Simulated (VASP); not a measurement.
# PIr2 in VASP: notebook

Runs on PIr2. Level: PBEsol. Tasks: single point.

All numbers are computed with VASP 6.6.1; they aren't measurements. Logs are shortened: lines on timing, memory, paths and dates and some standing lists are left out, and cuts for length are marked.

### 1 The cell of the first run

The cell holds a slab with vacuum, 12 atoms: a = 3.912 Å, b = 3.912 Å, c = 26.979 Å, α = 90.00°, β = 90.00°, γ = 120.00°.

### 2 Single point, PBEsol

INCAR reads:

```
PREC = Accurate ; ENCUT = 520
EDIFF = 1E-7 ; ISMEAR = 0
SIGMA = 0.1 ; LREAL = F
LASPH = T ; NELM = 80
ALGO = Fast ; ISIF = 2
LWAVE = F ; LCHARG = T
LDIPOL = T ; IDIPOL = 3
DIPOL = 0.5 0.5 0.505 ; GGA = PS
LELF = T ; LVHAR = T
LVACPOTAV = T ; NBANDS = 58
```

KPOINTS reads:

```
regular mesh
0
Gamma
  9 9 1
```

POSCAR reads:

```
PIr2
1.0
    3.9121984749      0.0000000000      0.0000000000
   -1.9560992374      3.3880632639      0.0000000000
    0.0000000000      0.0000000000     26.9786125449
Ir P
8 4
Direct
    0.6666666667      0.3333333333      0.2779979878
    0.0000000000      0.0000000000      0.3371985244
    0.3333333333      0.6666666667      0.3963990610
    0.6666666667      0.3333333333      0.4555995976
    0.0000000000      0.0000000000      0.5148001341
    0.3333333333      0.6666666667      0.5740006707
    0.6666666667      0.3333333333      0.6332012073
    0.0000000000      0.0000000000      0.6924017439
    0.6666666667      0.3333333333      0.3667987927
    0.3333333333      0.6666666667      0.4851998659
    0.0000000000      0.0000000000      0.6036009390
    0.6666666667      0.3333333333      0.7220020122
```

Potentials or basis: VASP PAW PBE potentials, release 64 (Ir, P).

Started as:

```sh
cat potpaw_PBE.64/Ir/POTCAR potpaw_PBE.64/P/POTCAR > POTCAR
mpirun -np 1 vasp_std > vasp.out
```

OUTCAR:

```text
PREC = Accurate
   ENCUT = 520
   EDIFF = 1E-7
   ISMEAR = 0
   LREAL = F
   LASPH = T
   NELM = 80
   ISIF = 2
   GGA = PS

 ion  position               nearest neighbor table
   1  0.667  0.333  0.278-   9 2.40   2 2.77   2 2.77   2 2.77
   2  0.000  0.000  0.337-   9 2.40   9 2.40   9 2.40   3 2.77   1 2.77   3 2.77   1 2.77   3 2.77
                             1 2.77
   3  0.333  0.667  0.396-   9 2.40   9 2.40  10 2.40   9 2.40   2 2.77   4 2.77   4 2.77   2 2.77
                             2 2.77   4 2.77
   4  0.667  0.333  0.456-  10 2.40  10 2.40   9 2.40  10 2.40   5 2.77   5 2.77   5 2.77   3 2.77
                             3 2.77   3 2.77
   5  0.000  0.000  0.515-  10 2.40  10 2.40  10 2.40  11 2.40   4 2.77   4 2.77   4 2.77   6 2.77
                             6 2.77   6 2.77
   6  0.333  0.667  0.574-  10 2.40  11 2.40  11 2.40  11 2.40   5 2.77   7 2.77   7 2.77   5 2.77
                             5 2.77   7 2.77
   7  0.667  0.333  0.633-  11 2.40  12 2.40  11 2.40  11 2.40   8 2.77   6 2.77   6 2.77   8 2.77
                             8 2.77   6 2.77
   8  0.000  0.000  0.692-  12 2.40  11 2.40  12 2.40  12 2.40   7 2.77   7 2.77   7 2.77
   9  0.667  0.333  0.367-   2 2.40   3 2.40   3 2.40   4 2.40   1 2.40   2 2.40   2 2.40   3 2.40

  10  0.333  0.667  0.485-   6 2.40   5 2.40   5 2.40   5 2.40   4 2.40   4 2.40   3 2.40   4 2.40

  11  0.000  0.000  0.604-   7 2.40   6 2.40   8 2.40   5 2.40   7 2.40   6 2.40   7 2.40   6 2.40

  12  0.667  0.333  0.722-   8 2.40   7 2.40   8 2.40   8 2.40

  LATTYP: Found a hexagonal cell.
 ALAT       =     3.9121984749
 C/A-ratio  =     6.8960234809

  Lattice vectors:

 A1 = (   3.9121984749,   0.0000000000,   0.0000000000)
 A2 = (  -1.9560992374,   3.3880632639,   0.0000000000)
 A3 = (   0.0000000000,   0.0000000000,  26.9786125449)

Analysis of symmetry for initial positions (statically):
=====================================================================
 Subroutine PRICEL returns:
 Original cell was already a primitive cell.

 Routine SETGRP: Setting up the symmetry group for a
 hexagonal supercell.

 Subroutine GETGRP returns: Found  6 space group operations
 (whereof  6 operations were pure point group operations)
 out of a pool of 24 trial point group operations.

The static configuration has the point symmetry C_3v.

Analysis of symmetry for dynamics (positions and initial velocities):
=====================================================================
 Subroutine PRICEL returns:
 Original cell was already a primitive cell.

 Routine SETGRP: Setting up the symmetry group for a
 hexagonal supercell.

 Subroutine GETGRP returns: Found  6 space group operations
 (whereof  6 operations were pure point group operations)
 out of a pool of 24 trial point group operations.

The dynamic configuration has the point symmetry C_3v.

 Subroutine INISYM returns: Found  6 space group operations
 (whereof  6 operations are pure point group operations),
 and found     1 'primitive' translations

----------------------------------------------------------------------------------------

                                     Primitive cell

  volume of cell :     357.5955

  direct lattice vectors                    reciprocal lattice vectors
     3.912198475  0.000000000  0.000000000     0.255610753  0.147576937  0.000000000
    -1.956099237  3.388063264  0.000000000     0.000000000  0.295153875  0.000000000
     0.000000000  0.000000000 26.978612545     0.000000000  0.000000000  0.037066398

  length of vectors
     3.912198475  3.912198475 26.978612545     0.295153875  0.295153875  0.037066398

  position of ions in fractional coordinates (direct lattice)
     0.666666667  0.333333333  0.277997988
     0.000000000  0.000000000  0.337198524
     0.333333333  0.666666667  0.396399061
     0.666666667  0.333333333  0.455599598
     0.000000000  0.000000000  0.514800134
     0.333333333  0.666666667  0.574000671
     0.666666667  0.333333333  0.633201207
     0.000000000  0.000000000  0.692401744
     0.666666667  0.333333333  0.366798793
     0.333333333  0.666666667  0.485199866
     0.000000000  0.000000000  0.603600939
     0.666666667  0.333333333  0.722002012

  ion indices of the primitive-cell ions
   primitive index   ion index
                 1           1
                 2           2
                 3           3
                 4           4
                 5           5
                 6           6
                 7           7
                 8           8
                 9           9
                10          10
                11          11
                12          12

----------------------------------------------------------------------------------------

 KPOINTS: regular mesh

Automatic generation of k-mesh.
 Grid dimensions read from file:
 generate k-points for:    9    9    1

 Generating k-lattice:

  Cartesian coordinates                     Fractional coordinates (reciprocal lattice)
     0.028401195  0.016397437  0.000000000     0.111111111  0.000000000  0.000000000
     0.000000000  0.032794875  0.000000000     0.000000000  0.111111111  0.000000000
     0.000000000  0.000000000  0.037066398     0.000000000  0.000000000  1.000000000

  Length of vectors
     0.032794875  0.032794875  0.037066398

  Shift w.r.t. Gamma in fractional coordinates (k-lattice)
     0.000000000  0.000000000  0.000000000

 Subroutine IBZKPT returns following result:
 ===========================================

 Found     12 irreducible k-points:

 Following reciprocal coordinates:
            Coordinates               Weight
  0.000000  0.000000  0.000000      1.000000
  0.111111  0.000000  0.000000      6.000000
  0.222222 -0.000000  0.000000      6.000000
  0.333333  0.000000  0.000000      6.000000
  0.444444 -0.000000  0.000000      6.000000
  0.111111  0.111111  0.000000      6.000000
  0.222222  0.111111  0.000000     12.000000
  0.333333  0.111111  0.000000     12.000000
  0.444444  0.111111  0.000000      6.000000
  0.222222  0.222222  0.000000      6.000000
  0.333333  0.222222  0.000000     12.000000
  0.333333  0.333333  0.000000      2.000000
   k-points           NKPTS =     12   k-points in BZ     NKDIM =     12   number of bands    NBANDS=     58
   number of dos      NEDOS =    301   number of ions     NIONS =     12
   total plane-waves  NPLWV = 189000
   dimension x,y,z NGX =    30 NGY =   30 NGZ =  210
   dimension x,y,z NGXF=    60 NGYF=   60 NGZF=  420
   ions per type =               8   4
   NGX,Y,Z   is equivalent  to a cutoff of  12.75, 12.75, 12.94 a.u.
   NGXF,Y,Z  is equivalent  to a cutoff of  25.50, 25.50, 25.88 a.u.
 SYSTEM =  unknown system
   PREC   = accura    normal or accurate (medium, high low for compatibility)
   ISTART =      0    job   : 0-new  1-cont  2-samecut
   ICHARG =      2    charge: 1-file 2-atom 10-const
   ISPIN  =      1    spin polarized calculation?
   LNONCOLLINEAR =      F non collinear calculations
   LSORBIT =      F    spin-orbit coupling
   LASPH  =      T    aspherical Exc in radial PAW
   ENCUT  =  520.0 eV  38.22 Ry    6.18 a.u.   7.27  7.27 50.16*2*pi/ulx,y,z
   NELM   =     80;   NELMIN=  2; NELMDL= -5     # of ELM steps
   EDIFF  = 0.1E-06   stopping-criterion for ELM
   LREAL  =      F    real-space projection
   EDIFFG = 0.1E-05   stopping-criterion for IOM
   NSW    =      0    number of steps for IOM
   IBRION =     -1    ionic relax: 0-MD 1-quasi-New 2-CG
   NFREE  =      0    steps in history (QN), initial steepest desc. (CG)
   ISIF   =      2    stress and relaxation
   ISYM   =      2    0-nonsym 1-usesym 2-fastsym
   POTIM  = 0.5000    time-step for ionic-motion
   TEBEG  =    0.0;   TEEND  =   0.0 temperature during run
   PSTRESS=    0.0 pullay stress
   NELECT =      92.0000    total number of electrons
   NUPDOWN=      -1.0000    fix difference up-down
   EMIN   =  10.00;   EMAX   =-10.00  energy-range for DOS
   EFERMI =   0.00;   METHOD = LEGACY
   ISMEAR =     0;   SIGMA  =   0.10  broadening in eV -4-tet -1-fermi 0-gaus
   EFERMI_NEDOS =   21; number of points for ismear=-14 and -15
   IALGO  =     68    algorithm
   IMIX   =      4    mixing-type and parameters
     AMIX     =   0.40;   BMIX     =  1.00
     AMIX_MAG =   1.60;   BMIX_MAG =  1.00
  volume/ion in A,a.u.               =      29.80       201.10
  Fermi-wavevector in a.u.,A,eV,Ry     =   1.041214  1.967610 14.750445  1.084127
  Thomas-Fermi vector in A             =   2.175825
   LORBIT       =      0    0 simple, 1 ext, 2 COOP (PROOUT), +10 PAW based schemes
   GGA     = PS    functional components
   LHFCALC =     F    Hartree Fock is set to
   AEXX    =    0.0000 exact exchange contribution
   IVDW    =     0    specifies the selected vdW correction
   LEPSILON=     F    determine dielectric tensor
   LRPA    =     F    only Hartree local field effects (RPA)
 non-spin polarized calculation
 RMM-DIIS sequential band-by-band and
 Gauss-broadening in eV      SIGMA  =   0.10
  energy-cutoff  :      520.00
  volume of cell :      357.60
 maximum number of plane-waves:      9731
 NGX is ok and might be reduce to    30
   NGX = 15   NGY = 15   NGZ =101

 dipolmoment           0.000000      0.000000     -0.030396 electrons x Angstroem

 number of electron      91.9999995 magnetization

 dipolmoment           0.000000      0.000000      0.011106 electrons x Angstroem

 Free energy of the ion-electron system (eV)
  ---------------------------------------------------
  ext. energy  EPLUGINS =         0.00000000
  ---------------------------------------------------
  free energy    TOTEN  =      -101.61860131 eV

  energy without entropy =     -101.57722899  energy(sigma->0) =     -101.59791515

 E-fermi :   2.1559     XC(G=0):  -7.0561

 val. band max:        2.1395291212   @ k =   0.4444   0.1111   0.0000
 cond. band min:       2.1694886208   @ k =   0.0000   0.0000   0.0000
 fundamental gap:      0.0299594996
 Fermi energy:         2.1559241554

 k-point     1 :       0.0000    0.0000    0.0000
  band No.  band energies     occupation
      1     -12.2493      2.00000
      2     -11.6749      2.00000
      3     -11.0339      2.00000
      4      -9.6588      2.00000
      5      -5.7909      2.00000
      6      -5.6626      2.00000
[... 50 lines left out ...]
     57       6.4195      0.00000
     58       6.5294      0.00000

 k-point     2 :       0.1111    0.0000    0.0000
  band No.  band energies     occupation
      1     -12.1171      2.00000
      2     -11.5626      2.00000
      3     -10.9506      2.00000
      4      -9.5761      2.00000
      5      -5.8804      2.00000
      6      -5.7135      2.00000
[... 50 lines left out ...]
     57       6.0113      0.00000
     58       6.3571      0.00000

 k-point     3 :       0.2222   -0.0000    0.0000
  band No.  band energies     occupation
      1     -11.7549      2.00000
      2     -11.2620      2.00000
      3     -10.7347      2.00000
      4      -9.3571      2.00000
      5      -6.2160      2.00000
      6      -5.7274      2.00000
[... 484 lines left out ...]
      3     -10.2613      2.00000
      4      -8.8113      2.00000
      5      -6.1226      2.00000
      6      -5.6693      2.00000
[... 50 lines left out ...]
     57       5.0631      0.00000
     58       5.5685      0.00000

 k-point    12 :       0.3333    0.3333    0.0000
  band No.  band energies     occupation
      1     -10.6176      2.00000
      2     -10.5031      2.00000
      3     -10.2199      2.00000
      4      -8.7553      2.00000
      5      -5.5843      2.00000
      6      -5.4757      2.00000
[... 50 lines left out ...]
     57       4.8763      0.00000
     58       5.2373      0.00000

------------------------ aborting loop because EDIFF is reached ----------------------------------------

  FORCE on cell =-STRESS in cart. coord.  units (eV):
  Direction    XX          YY          ZZ          XY          YZ          ZX
  --------------------------------------------------------------------------------------
  -------------------------------------------------------------------------------------
  Total       -7.9960207     -7.9960207     -7.0715848     -0.0000000      0.0000000     -0.0000000
  in kB      -35.8255192    -35.8255192    -31.6836592     -0.0000000      0.0000000     -0.0000000
  external PRESSURE =     -34.4448992 kB  Pullay stress =       0.0000000 kB

 VOLUME and BASIS-vectors are now :
 -----------------------------------------------------------------------------
  energy-cutoff  :      520.00
  volume of cell :      357.60
      direct lattice vectors                 reciprocal lattice vectors
     3.912198475  0.000000000  0.000000000     0.255610753  0.147576937  0.000000000
    -1.956099237  3.388063264  0.000000000     0.000000000  0.295153875  0.000000000
     0.000000000  0.000000000 26.978612545     0.000000000  0.000000000  0.037066398

 POSITION                                       TOTAL-FORCE (eV/Angst)
 -----------------------------------------------------------------------------------
      1.95610      1.12935      7.50000         0.000000      0.000000      2.924031
      0.00000      0.00000      9.09715        -0.000000      0.000000     -1.698114
     -0.00000      2.25871     10.69430         0.000000     -0.000000     -0.130647
      1.95610      1.12935     12.29145        -0.000000     -0.000000     -0.002330
      0.00000      0.00000     13.88859        -0.000000      0.000000      0.156483
     -0.00000      2.25871     15.48574        -0.000000     -0.000000      0.133941
      1.95610      1.12935     17.08289         0.000000     -0.000000      0.464449
      0.00000      0.00000     18.68004        -0.000000     -0.000000      1.429390
      1.95610      1.12935      9.89572         0.000000     -0.000000     -1.141942
     -0.00000      2.25871     13.09002        -0.000000      0.000000     -0.213963
      0.00000      0.00000     16.28432        -0.000000      0.000000     -0.185017
      1.95610      1.12935     19.47861         0.000000      0.000000     -1.736281
 -----------------------------------------------------------------------------------
    total drift:                               -0.000000      0.000000     -0.000007

  FREE ENERGIE OF THE ION-ELECTRON SYSTEM (eV)
  ---------------------------------------------------
  free  energy   TOTEN  =      -101.6186013055 eV

  energy  without entropy=     -101.5772289933  energy(sigma->0) =     -101.59791515

 vacuum level on the upper side and lower side of the slab         6.935         6.784
```

Wall time 14 min (1 thread of Oxide Virtual Turin-like, shared host); peak memory 0.53 GiB.

Results:

| Property | Result |
| --- | --- |
| Free energy | -101.6186 eV |
| Largest force | 2.924 eV/Å |
| Band gap on the k mesh | zero (bands 46 and 47 overlap by 1.27 eV) |

Forces on the atoms (eV/Å):
```
Ir   0.000  0.000  2.924
Ir   0.000  0.000 -1.698
Ir   0.000  0.000 -0.131
Ir   0.000  0.000 -0.002
Ir   0.000  0.000  0.156
Ir   0.000  0.000  0.134
Ir   0.000  0.000  0.464
Ir   0.000  0.000  1.429
P    0.000  0.000 -1.142
P    0.000  0.000 -0.214
P    0.000  0.000 -0.185
P    0.000  0.000 -1.736
```

Caveat: the PAW data sets were made with another functional, which shifts forces and pressure a little; spin-orbit coupling is left out, which moves the levels of the heavy elements.

(Continued in part 2 of 2.)

The gap in the log of VASP goes by the Fermi energy; the results here count the filled bands.